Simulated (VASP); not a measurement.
A run of VASP 6.6.1:

INCAR

```
SYSTEM = SmS
  PREC = Accurate
  ENCUT = 520
  EDIFF = 1E-7
  ISMEAR = -1
  SIGMA = 0.05
  LREAL = .FALSE.
  LASPH = .TRUE.
  NELM = 150
  ALGO = Normal
  ISIF = 2
  LWAVE = .FALSE.
  LCHARG = .TRUE.
  ISPIN = 2
  MAGMOM = 5 0
  LORBIT = 11
  LMAXMIX = 6
  GGA = PE
  LELF = .TRUE.
  LVHAR = .TRUE.
  NBANDS = 22
```

Contents of KPOINTS:

```
regular mesh
0
G
  8 8 8
  0 0 0
```

File POSCAR:

```
SmS
1.0
    0.0000000000      2.9002653994      2.9002653994
    2.9002653994      0.0000000000      2.9002653994
    2.9002653994      2.9002653994      0.0000000000
Sm S
1 1
Direct
    0.5000000000      0.5000000000      0.5000000000
    0.0000000000      0.0000000000      0.0000000000
```

Potentials or basis: VASP PAW PBE potentials, release 64 (Sm, S).

Launch:

```console
$ cat potpaw_PBE.64/Sm/POTCAR potpaw_PBE.64/S/POTCAR > POTCAR
$ mpirun -np 1 vasp_std > vasp.out
```

Hardware: 1 thread of Intel(R) Xeon(R) Platinum 8175M CPU @ 2.50GHz (Skylake/Cascade Lake) (shared host).

Estimate the wall time of this run.

Wall time 3.4 min on 1 thread of Intel(R) Xeon(R) Platinum 8175M CPU @ 2.50GHz (Skylake/Cascade Lake), with other jobs on the host, peak memory 0.24 GiB. Counts: scf iterations 22, k points 29.
